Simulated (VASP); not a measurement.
# LiRh (P-6m2) in VASP: notebook

Runs on LiRh. Level: PBEsol. Tasks: relaxation of shape and atoms at fixed volume, single point.

Everything below comes from runs of VASP 6.6.1. Logs are shortened: lines on timing, memory, paths and dates and some standing lists are left out, and cuts for length are marked.

## Step 1: The cell of the first run

The structure is hexagonal, space group P-6m2 (No. 187). The conventional cell has a = 2.669 Å, b = 2.669 Å, c = 4.438 Å, α = 90.00°, β = 90.00°, γ = 120.00°. Within 3.5 Å of Li (site symmetry -6m2) lie 6 Li at 2.67 Å and 6 Rh at 2.70 Å. Rh (site symmetry -6m2) has 6 Rh at 2.67 Å and 6 Li at 2.70 Å within 3.5 Å.

## Step 2: Relaxation of shape and atoms at fixed volume, PBEsol (13.69 Å³/atom)

The input, INCAR:

```
SYSTEM = LiRh
ALGO     = Normal         ! electronic algorithm
EDIFF    = 1E-6           ! SCF threshold, eV
EDIFFG   = -0.01          ! ionic threshold
ENCUT    = 600            ! plane-wave cutoff, eV
GGA      = PS             ! functional
IBRION   = 2              ! ionic algorithm
ISIF     = 4              ! what is computed and relaxed
ISMEAR   = 0              ! smearing method
LASPH    = .True.         ! aspherical terms in the spheres
LCHARG   = .False.        ! write CHGCAR
LREAL    = .False.        ! projectors in reciprocal space
LWAVE    = .False.        ! write WAVECAR
NELM     = 100            ! most SCF steps
NSW      = 50             ! ionic steps
PREC     = Accurate       ! precision mode
SIGMA    = 0.1            ! smearing width, eV
```

The input, KPOINTS:

```
k-points
0
Gamma
  18 18 10
  0 0 0
```

The input, POSCAR:

```
LiRh
1.0
    2.6688613443      0.0000000000      0.0000000000
   -1.3344306722      2.3113017233      0.0000000000
    0.0000000000      0.0000000000      4.4382961860
Li Rh
1 1
Direct
    0.0000000000      0.0000000000      0.5000000000
    0.6666666667      0.3333333333      0.0000000000
```

Potentials or basis: VASP PAW PBE potentials, release 64 (Li_sv, Rh_pv).

Command:

```
cat potpaw_PBE.64/Li_sv/POTCAR potpaw_PBE.64/Rh_pv/POTCAR > POTCAR
mpirun -np 1 vasp_std > vasp.out
```

OUTCAR:

```text
SYSTEM = LiRh
   EDIFF = 1E-6
   EDIFFG = -0.01
   ENCUT = 600
   GGA = PS
   IBRION = 2
   ISIF = 4
   ISMEAR = 0
   LASPH = .True.
   LREAL = .False.
   NELM = 100
   NSW = 50
   PREC = Accurate

 ion  position               nearest neighbor table
   1  0.000  0.000  0.500-   2 2.70   2 2.70   2 2.70   2 2.70   2 2.70   2 2.70
   2  0.667  0.333  0.000-   1 2.70   1 2.70   1 2.70   1 2.70   1 2.70   1 2.70

  LATTYP: Found a hexagonal cell.
 ALAT       =     2.6688613443
 C/A-ratio  =     1.6629924201

  Lattice vectors:

 A1 = (   2.6688613443,   0.0000000000,   0.0000000000)
 A2 = (  -1.3344306722,   2.3113017233,   0.0000000000)
 A3 = (   0.0000000000,   0.0000000000,   4.4382961860)

Analysis of symmetry for initial positions (statically):
=====================================================================
 Subroutine PRICEL returns:
 Original cell was already a primitive cell.

 Routine SETGRP: Setting up the symmetry group for a
 hexagonal supercell.

 Subroutine GETGRP returns: Found 12 space group operations
 (whereof 12 operations were pure point group operations)
 out of a pool of 24 trial point group operations.

The static configuration has the point symmetry D_3h.

Analysis of symmetry for dynamics (positions and initial velocities):
=====================================================================
 Subroutine PRICEL returns:
 Original cell was already a primitive cell.

 Routine SETGRP: Setting up the symmetry group for a
 hexagonal supercell.

 Subroutine GETGRP returns: Found 12 space group operations
 (whereof 12 operations were pure point group operations)
 out of a pool of 24 trial point group operations.

The dynamic configuration has the point symmetry D_3h.

 Subroutine INISYM returns: Found 12 space group operations
 (whereof 12 operations are pure point group operations),
 and found     1 'primitive' translations

----------------------------------------------------------------------------------------

                                     Primitive cell

  volume of cell :      27.3778

  direct lattice vectors                    reciprocal lattice vectors
     2.668861344  0.000000000  0.000000000     0.374691627  0.216328312  0.000000000
    -1.334430672  2.311301723  0.000000000     0.000000000  0.432656624  0.000000000
     0.000000000  0.000000000  4.438296186     0.000000000  0.000000000  0.225311687

  length of vectors
     2.668861344  2.668861344  4.438296186     0.432656624  0.432656624  0.225311687

  position of ions in fractional coordinates (direct lattice)
     0.000000000  0.000000000  0.500000000
     0.666666667  0.333333333  0.000000000

  ion indices of the primitive-cell ions
   primitive index   ion index
                 1           1
                 2           2

----------------------------------------------------------------------------------------

 KPOINTS: k-points

Automatic generation of k-mesh.
 Grid dimensions read from file:
 generate k-points for:   18   18   10

 Generating k-lattice:

  Cartesian coordinates                     Fractional coordinates (reciprocal lattice)
     0.020816202  0.012018240  0.000000000     0.055555556 -0.000000000  0.000000000
     0.000000000  0.024036479  0.000000000     0.000000000  0.055555556  0.000000000
     0.000000000  0.000000000  0.022531169     0.000000000  0.000000000  0.100000000

  Length of vectors
     0.024036479  0.024036479  0.022531169

  Shift w.r.t. Gamma in fractional coordinates (k-lattice)
     0.000000000  0.000000000  0.000000000

 Subroutine IBZKPT returns following result:
 ===========================================

 Found    222 irreducible k-points:

 Following reciprocal coordinates:
            Coordinates               Weight
  0.000000  0.000000  0.000000      1.000000
  0.055556 -0.000000  0.000000      6.000000
  0.111111 -0.000000  0.000000      6.000000
  0.166667  0.000000  0.000000      6.000000
  0.222222  0.000000  0.000000      6.000000
  0.277778  0.000000  0.000000      6.000000
[... 16 lines left out ...]
  0.333333  0.111111  0.000000     12.000000
  0.388889  0.111111  0.000000     12.000000
 [... further k-points ...]
   k-points           NKPTS =    222   k-points in BZ     NKDIM =    222   number of bands    NBANDS=     13
   number of dos      NEDOS =    301   number of ions     NIONS =      2
   total plane-waves  NPLWV =  20736
   dimension x,y,z NGX =    24 NGY =   24 NGZ =   36
   dimension x,y,z NGXF=    48 NGYF=   48 NGZF=   72
   ions per type =               1   1
   NGX,Y,Z   is equivalent  to a cutoff of  14.95, 14.95, 13.48 a.u.
   NGXF,Y,Z  is equivalent  to a cutoff of  29.90, 29.90, 26.97 a.u.
 SYSTEM =  LiRh
   PREC   = accura    normal or accurate (medium, high low for compatibility)
   ISTART =      0    job   : 0-new  1-cont  2-samecut
   ICHARG =      2    charge: 1-file 2-atom 10-const
   ISPIN  =      1    spin polarized calculation?
   LNONCOLLINEAR =      F non collinear calculations
   LSORBIT =      F    spin-orbit coupling
   LASPH  =      T    aspherical Exc in radial PAW
   ENCUT  =  600.0 eV  44.10 Ry    6.64 a.u.   5.33  5.33  8.86*2*pi/ulx,y,z
   NELM   =    100;   NELMIN=  2; NELMDL= -5     # of ELM steps
   EDIFF  = 0.1E-05   stopping-criterion for ELM
   LREAL  =      F    real-space projection
   EDIFFG = -.1E-01   stopping-criterion for IOM
   NSW    =     50    number of steps for IOM
   IBRION =      2    ionic relax: 0-MD 1-quasi-New 2-CG
   NFREE  =      1    steps in history (QN), initial steepest desc. (CG)
   ISIF   =      4    stress and relaxation
   ISYM   =      2    0-nonsym 1-usesym 2-fastsym
   POTIM  = 0.5000    time-step for ionic-motion
   TEBEG  =    0.0;   TEEND  =   0.0 temperature during run
   PSTRESS=    0.0 pullay stress
   NELECT =      18.0000    total number of electrons
   NUPDOWN=      -1.0000    fix difference up-down
   EMIN   =  10.00;   EMAX   =-10.00  energy-range for DOS
   EFERMI =   0.00;   METHOD = LEGACY
   ISMEAR =     0;   SIGMA  =   0.10  broadening in eV -4-tet -1-fermi 0-gaus
   EFERMI_NEDOS =   21; number of points for ismear=-14 and -15
   IALGO  =     38    algorithm
   IMIX   =      4    mixing-type and parameters
     AMIX     =   0.40;   BMIX     =  1.00
     AMIX_MAG =   1.60;   BMIX_MAG =  1.00
  volume/ion in A,a.u.               =      13.69        92.38
  Fermi-wavevector in a.u.,A,eV,Ry     =   1.423528  2.690078 27.571282  2.026432
  Thomas-Fermi vector in A             =   2.544116
   LORBIT       =      0    0 simple, 1 ext, 2 COOP (PROOUT), +10 PAW based schemes
   GGA     = PS    functional components
   LHFCALC =     F    Hartree Fock is set to
   AEXX    =    0.0000 exact exchange contribution
   IVDW    =     0    specifies the selected vdW correction
   LEPSILON=     F    determine dielectric tensor
   LRPA    =     F    only Hartree local field effects (RPA)
 conjugate gradient relaxation of ions
 non-spin polarized calculation
 Gauss-broadening in eV      SIGMA  =   0.10
  energy-cutoff  :      600.00
  volume of cell :       27.38
 maximum number of plane-waves:       930
 NGX is ok and might be reduce to    24
   NGX = 11   NGY = 11   NGZ = 17

--------------------------------------- Ionic step        1  -------------------------------------------

 number of electron      17.9999997 magnetization

 Free energy of the ion-electron system (eV)
  ---------------------------------------------------
  ext. energy  EPLUGINS =         0.00000000
  ---------------------------------------------------
  free energy    TOTEN  =       -10.35181314 eV

  energy without entropy =      -10.34523323  energy(sigma->0) =      -10.34852319

------------------------ aborting loop because EDIFF is reached ----------------------------------------

  FORCE on cell =-STRESS in cart. coord.  units (eV):
  Direction    XX          YY          ZZ          XY          YZ          ZX
  --------------------------------------------------------------------------------------
  -------------------------------------------------------------------------------------
  Total       -1.1982708     -1.1982708     -0.8695044      0.0000000     -0.0000000      0.0000000
  in kB      -70.1239893    -70.1239893    -50.8842542      0.0000000     -0.0000000      0.0000000
  external PRESSURE =     -63.7107443 kB  Pullay stress =       0.0000000 kB
[... 57 lines left out ...]
  energy  without entropy=      -10.3463209428  energy(sigma->0) =      -10.34956935

--------------------------------------- Ionic step        3  -------------------------------------------

 number of electron      17.9999997 magnetization

 Free energy of the ion-electron system (eV)
  ---------------------------------------------------
  ext. energy  EPLUGINS =         0.00000000
  ---------------------------------------------------
  free energy    TOTEN  =       -10.35284150 eV

  energy without entropy =      -10.34635766  energy(sigma->0) =      -10.34959958

 E-fermi :   6.1717     XC(G=0): -11.2113

 val. band max:        6.1703797811   @ k =   0.1111   0.1111   0.0000
 cond. band min:       6.1774063156   @ k =   0.1667   0.0556   0.1000
 fundamental gap:      0.0070265345
 Fermi energy:         6.1716728520

 k-point     1 :       0.0000    0.0000    0.0000
  band No.  band energies     occupation
      1     -39.4734      2.00000
      2     -39.4734      2.00000
      3     -39.4649      2.00000
      4     -38.5166      2.00000
      5       0.2796      2.00000
      6       2.6268      2.00000
      7       4.1231      2.00000
      8       4.1231      2.00000
      9       6.4589      0.00005
     10       6.4589      0.00005
     11       6.6888      0.00000
     12      13.0963      0.00000
     13      23.7574      0.00000
[... 353 lines left out ...]
 k-point    24 :       0.3889    0.1111    0.0000
  band No.  band energies     occupation
      1     -40.0583      2.00000
      2     -39.6648      2.00000
      3     -39.3755      2.00000
      4     -38.4546      2.00000
      5       1.8226      2.00000
      6       2.8762      2.00000
      7       4.3158      2.00000
      8       5.4301      2.00000
      9       5.9723      1.99519
     10       8.6622      0.00000
     11      11.5026      0.00000
     12      14.0975      0.00000
     13      15.3717      0.00000

 [... further k-points ...]

------------------------ aborting loop because EDIFF is reached ----------------------------------------

  FORCE on cell =-STRESS in cart. coord.  units (eV):
  Direction    XX          YY          ZZ          XY          YZ          ZX
  --------------------------------------------------------------------------------------
  -------------------------------------------------------------------------------------
  Total       -1.0280054     -1.0280054     -1.0172209      0.0000000      0.0000000     -0.0000000
  in kB      -60.1598909    -60.1598909    -59.5287690      0.0000000      0.0000000     -0.0000000
  external PRESSURE =     -59.9495170 kB  Pullay stress =       0.0000000 kB
[... 17 lines left out ...]
  FREE ENERGIE OF THE ION-ELECTRON SYSTEM (eV)
  ---------------------------------------------------
  free  energy   TOTEN  =       -10.3528414985 eV

  energy  without entropy=      -10.3463576600  energy(sigma->0) =      -10.34959958

 reached required accuracy - stopping structural energy minimisation
```

Run time: 3.2 min. Hardware: 1 thread of AMD EPYC 7R43 (Zen 3), shared host; peak memory 0.19 GiB.

What came out:

* Free energy: -10.3528 eV
* Energy gained by relaxing: 0.5 meV/atom
* Ionic steps: 3
* Pressure after relaxing: -6.0 GPa
* Band gap on the k mesh: zero (bands 9 and 10 overlap by 1.74 eV)

The path:
```tsv
step	energy change (eV)	largest force (eV/Å)	pressure (GPa)	volume (Å³)
1	0.0000	0.0000	-6.37	27.38
2	-0.0010	0.0000	-6.05	27.38
3	-0.0010	0.0000	-5.99	27.38
```

Final structure:
```xyz
2
Lattice="2.6607 0.0000 0.0000 -1.3304 2.3042 0.0000 0.0000 0.0000 4.4655" Properties=species:S:1:pos:R:3 pbc="T T T"
Li   -1.3304    2.3042    2.2328
Rh    1.3304    0.7681    0.0000
```

Levels at points of the mesh, in eV from the Fermi level:
| k point | band 5 | band 6 | band 7 | band 8 | band 9 | band 10 | band 11 | band 12 | band 13 |
| --- | --- | --- | --- | --- | --- | --- | --- | --- | --- |
| (0.00, 0.00, 0.00) | -5.89 | -3.54 | -2.05 | -2.05 | 0.29 | 0.29 | 0.52 | 6.92 | 17.59 |
| (0.50, 0.00, 0.00) | -4.76 | -3.47 | -1.85 | -0.40 | 1.51 | 1.54 | 4.71 | 7.76 | 9.85 |
| (0.00, 0.00, 0.50) | -5.63 | -2.48 | -2.08 | -2.04 | -2.04 | 0.26 | 0.26 | 11.39 | 13.86 |
| (0.50, 0.00, 0.50) | -4.74 | -3.62 | -0.72 | -0.47 | 1.51 | 1.78 | 2.36 | 8.12 | 8.25 |

Caveat: the cutoff is under 1.25 times the usual one of these potentials, so pressure, stress and relaxed cells hold a basis-set (Pulay) error; the PAW data sets were made with another functional, which shifts forces and pressure a little.

## Step 3: Single point, PBEsol (11.36 Å³/atom)

This run uses another cell than the first one, of 11.36 Å³/atom.

The input, INCAR:

```
PREC = Accurate
ENCUT = 520
EDIFF = 1E-7
ISMEAR = 0
SIGMA = 0.1
LREAL = False
LASPH = True
NELM = 80
ALGO = Fast
ISIF = 2
LWAVE = False
LCHARG = False
GGA = PS
NBANDS = 16
```

The input, KPOINTS:

```
regular mesh
0
Gamma
  18 18 10
```

The input, POSCAR:

```
LiRh
1.0
    2.5532524700      0.0000000000      0.0000000000
   -1.2766262350      2.2111815013      0.0000000000
    0.0000000000      0.0000000000      4.0258499846
Li Rh
1 1
Direct
    0.0000000000      0.0000000000      0.5000000000
    0.6666666667      0.3333333333      0.0000000000
```

Potentials or basis: VASP PAW PBE potentials, release 64 (Li_sv, Rh_pv).

Command:

```
cat potpaw_PBE.64/Li_sv/POTCAR potpaw_PBE.64/Rh_pv/POTCAR > POTCAR
mpirun -np 1 vasp_std > vasp.out
```

OUTCAR:

```text
PREC = Accurate
   ENCUT = 520
   EDIFF = 1E-7
   ISMEAR = 0
   LREAL = False
   LASPH = True
   NELM = 80
   ISIF = 2
   GGA = PS

 ion  position               nearest neighbor table
   1  0.000  0.000  0.500-   2 2.49   2 2.49   2 2.49   2 2.49   2 2.49   2 2.49
   2  0.667  0.333  0.000-   1 2.49   1 2.49   1 2.49   1 2.49   1 2.49   1 2.49

  LATTYP: Found a hexagonal cell.
 ALAT       =     2.5532524700
 C/A-ratio  =     1.5767535847

  Lattice vectors:

[... 644 lines left out ...]

------------------------ aborting loop because EDIFF is reached ----------------------------------------

  FORCE on cell =-STRESS in cart. coord.  units (eV):
  Direction    XX          YY          ZZ          XY          YZ          ZX
  --------------------------------------------------------------------------------------
  -------------------------------------------------------------------------------------
  Total        2.6696287      2.6696287      2.7140276     -0.0000000     -0.0000000      0.0000000
  in kB      188.1853013    188.1853013    191.3150342     -0.0000000     -0.0000000      0.0000000
  external PRESSURE =     189.2285456 kB  Pullay stress =       0.0000000 kB

 VOLUME and BASIS-vectors are now :
 -----------------------------------------------------------------------------
  energy-cutoff  :      520.00
  volume of cell :       22.73
      direct lattice vectors                 reciprocal lattice vectors
     2.553252470  0.000000000  0.000000000     0.391657312  0.226123455  0.000000000
    -1.276626235  2.211181501  0.000000000     0.000000000  0.452246909  0.000000000
     0.000000000  0.000000000  4.025849985     0.000000000  0.000000000  0.248394750

 POSITION                                       TOTAL-FORCE (eV/Angst)
 -----------------------------------------------------------------------------------
      0.00000      0.00000      2.01292        -0.000000      0.000000      0.000000
      1.27663      0.73706      0.00000         0.000000     -0.000000      0.000000
 -----------------------------------------------------------------------------------
    total drift:                               -0.000000      0.000000      0.000000

  FREE ENERGIE OF THE ION-ELECTRON SYSTEM (eV)
  ---------------------------------------------------
  free  energy   TOTEN  =       -10.2113032476 eV

  energy  without entropy=      -10.2060578987  energy(sigma->0) =      -10.20868057
```

It took 2.1 min on 1 thread of Intel Xeon 8259CL, shared host; peak memory 0.2 GiB.

What came out:

- Free energy: -10.2113 eV
- Band gap on the k mesh: zero (bands 9 and 10 overlap by 2.20 eV)

Caveat: the cutoff is under 1.25 times the usual one of these potentials, so pressure, stress and relaxed cells hold a basis-set (Pulay) error; the PAW data sets were made with another functional, which shifts forces and pressure a little.

## Step 4: Single point, PBEsol (11.75 Å³/atom)

This run uses another cell than the first one, of 11.75 Å³/atom.

The input, INCAR:

```
SYSTEM = LiRh
PREC     = Accurate       ! precision mode
ENCUT    = 520            ! plane-wave cutoff, eV
EDIFF    = 1E-6           ! SCF threshold, eV
ISMEAR   = 0              ! smearing method
SIGMA    = 0.1            ! smearing width, eV
LREAL    = .FALSE.        ! projectors in reciprocal space
LASPH    = .TRUE.         ! aspherical terms in the spheres
NELM     = 100            ! most SCF steps
ALGO     = Normal         ! electronic algorithm
ISIF     = 2              ! what is computed and relaxed
LWAVE    = .FALSE.        ! write WAVECAR
LCHARG   = .FALSE.        ! write CHGCAR
GGA      = PS             ! functional
NBANDS   = 16             ! bands
```

The input, KPOINTS:

```
regular mesh
0
G
  18 18 10
  0 0 0
```

The input, POSCAR:

```
LiRh
1.0
    2.5716886450      0.0000000000      0.0000000000
   -1.2858443225      2.2271476972      0.0000000000
    0.0000000000      0.0000000000      4.1036192151
Li Rh
1 1
Direct
    0.0000000000      0.0000000000      0.5000000000
    0.6666666667      0.3333333333      0.0000000000
```

Command:

```
cat potpaw_PBE.64/Li_sv/POTCAR potpaw_PBE.64/Rh_pv/POTCAR > POTCAR
mpirun -np 1 vasp_std > vasp.out
```

Run time: 62 s. Hardware: 1 thread of Intel Xeon 8259CL, shared host; peak memory 0.2 GiB.

It converged, with:

```yaml
Free_energy: -10.2896 eV
Band_gap_on_the_k_mesh: zero (bands 9 and 10 overlap by 2.14 eV)
```

Levels at points of the mesh, in eV from the Fermi level:
```csv
k point,band 6,band 7,band 8,band 9,band 10,band 11,band 12,band 13
"(0.00, 0.00, 0.00)",-4.00,-2.37,-2.37,0.36,0.36,0.94,8.97,17.82
"(0.50, 0.00, 0.00)",-4.07,-2.32,-0.47,1.64,1.83,5.55,8.72,11.20
"(0.00, 0.00, 0.50)",-2.61,-2.36,-2.36,-1.97,0.31,0.31,13.23,16.58
"(0.50, 0.00, 0.50)",-4.27,-0.72,-0.59,1.83,1.85,2.55,9.36,9.54
```

Caveat: the cutoff is under 1.25 times the usual one of these potentials, so pressure, stress and relaxed cells hold a basis-set (Pulay) error; the PAW data sets were made with another functional, which shifts forces and pressure a little.

(Part 1 of 2 ends here.)
